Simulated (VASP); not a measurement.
# AlNi₃: energy at fixed spin moment

AlNi₃, Fm-3m (no. 225), 4 atoms in the cell. PBE, fixed spin moment; PAW potentials Ni, Al (PBE set).

The cell is changed on purpose: volume scaled by 0.97.

Volume against the source cell: 0.97.

## Input

INCAR.step1:
```
SYSTEM = AlNi3
PREC = Accurate
ENCUT = 450
EDIFF = 1E-7
NELM = 200
ALGO = Normal
ISMEAR = 1
SIGMA = 0.1
LREAL = .False.
LASPH = .True.
LMAXMIX = 4
LORBIT = 11
LWAVE = .False.
LCHARG = .False.
GGA = PE
ISPIN = 2
ISIF = 2
NUPDOWN = 0.0
MAGMOM = 0 0 0 0
```

INCAR.step2, as INCAR.step1 but for:
```
- NUPDOWN = 0.0
- MAGMOM = 0 0 0 0
+ NUPDOWN = 0.49
+ MAGMOM = 0.1625 0.1625 0.1625 0
```

INCAR.step3 to INCAR.step9 change the same tags: MAGMOM = 0.325 0.325 0.325 0, 0.4875 0.4875 0.4875 0, 0.65 0.65 0.65 0, 0.8125 0.8125 0.8125 0, 0.975 0.975 0.975 0, 1.1375 1.1375 1.1375 0, 1.3 1.3 1.3 0; NUPDOWN = 0.98, 1.46, 1.95, 2.44, 2.92, 3.41, 3.9.

INCAR.step10, as INCAR.step9 but for:
```
- NUPDOWN = 3.9
```

KPOINTS:
```
k-points
0
Gamma
  13 13 13
```

POSCAR:
```
AlNi3
1.0
    0.0000000000      2.7735849134      2.7735849134
    2.7735849134      0.0000000000      2.7735849134
    2.7735849134      2.7735849134      0.0000000000
Ni Al
3 1
Direct
    0.7500000000      0.7500000000      0.7500000000
    0.0000000000      0.0000000000      0.0000000000
    0.2500000000      0.2500000000      0.2500000000
    0.5000000000      0.5000000000      0.5000000000
```

Commands (each step's output is kept before the next begins):
```
cat potpaw_PBE.64/Ni/POTCAR potpaw_PBE.64/Al/POTCAR > POTCAR
cp INCAR.step1 INCAR
mpirun -np 4 vasp_std > vasp.out
rm WAVECAR CHG
cp INCAR.step2 INCAR
mpirun -np 4 vasp_std > vasp.out
rm WAVECAR CHG
cp INCAR.step3 INCAR
mpirun -np 4 vasp_std > vasp.out
rm WAVECAR CHG
cp INCAR.step4 INCAR
mpirun -np 4 vasp_std > vasp.out
rm WAVECAR CHG
cp INCAR.step5 INCAR
mpirun -np 4 vasp_std > vasp.out
rm WAVECAR CHG
cp INCAR.step6 INCAR
mpirun -np 4 vasp_std > vasp.out
rm WAVECAR CHG
cp INCAR.step7 INCAR
mpirun -np 4 vasp_std > vasp.out
rm WAVECAR CHG
cp INCAR.step8 INCAR
mpirun -np 4 vasp_std > vasp.out
rm WAVECAR CHG
cp INCAR.step9 INCAR
mpirun -np 4 vasp_std > vasp.out
rm WAVECAR CHG
cp INCAR.step10 INCAR
mpirun -np 4 vasp_std > vasp.out
```

## Result

- Moment at the minimum, by a parabola through the lowest point and its neighbours (muB per cell): 0.00
- Energy there by the same parabola, against the smallest moment (meV/atom): 0.0
- Moment left free (muB per cell): 0.00

Energy at fixed total moment:

| Moment (muB per cell) | Energy (meV/atom) | Pressure (GPa) |
|---|---|---|
| 0.00 | 0.0 | 13.7 |
| 0.49 | 6.9 | 13.9 |
| 0.98 | 25.8 | 14.5 |
| 1.46 | 59.8 | 15.7 |
| 1.95 | 111.0 | 17.0 |
| 2.44 | 179.3 | 18.7 |
| 2.92 | 269.3 | 20.7 |
| 3.41 | 386.3 | 23.0 |
| 3.90 | 536.7 | 25.5 |

VASP 6.6.1 took 213 s on 4 cores (Intel Xeon 6975P-C (Granite Rapids)), a shared host.
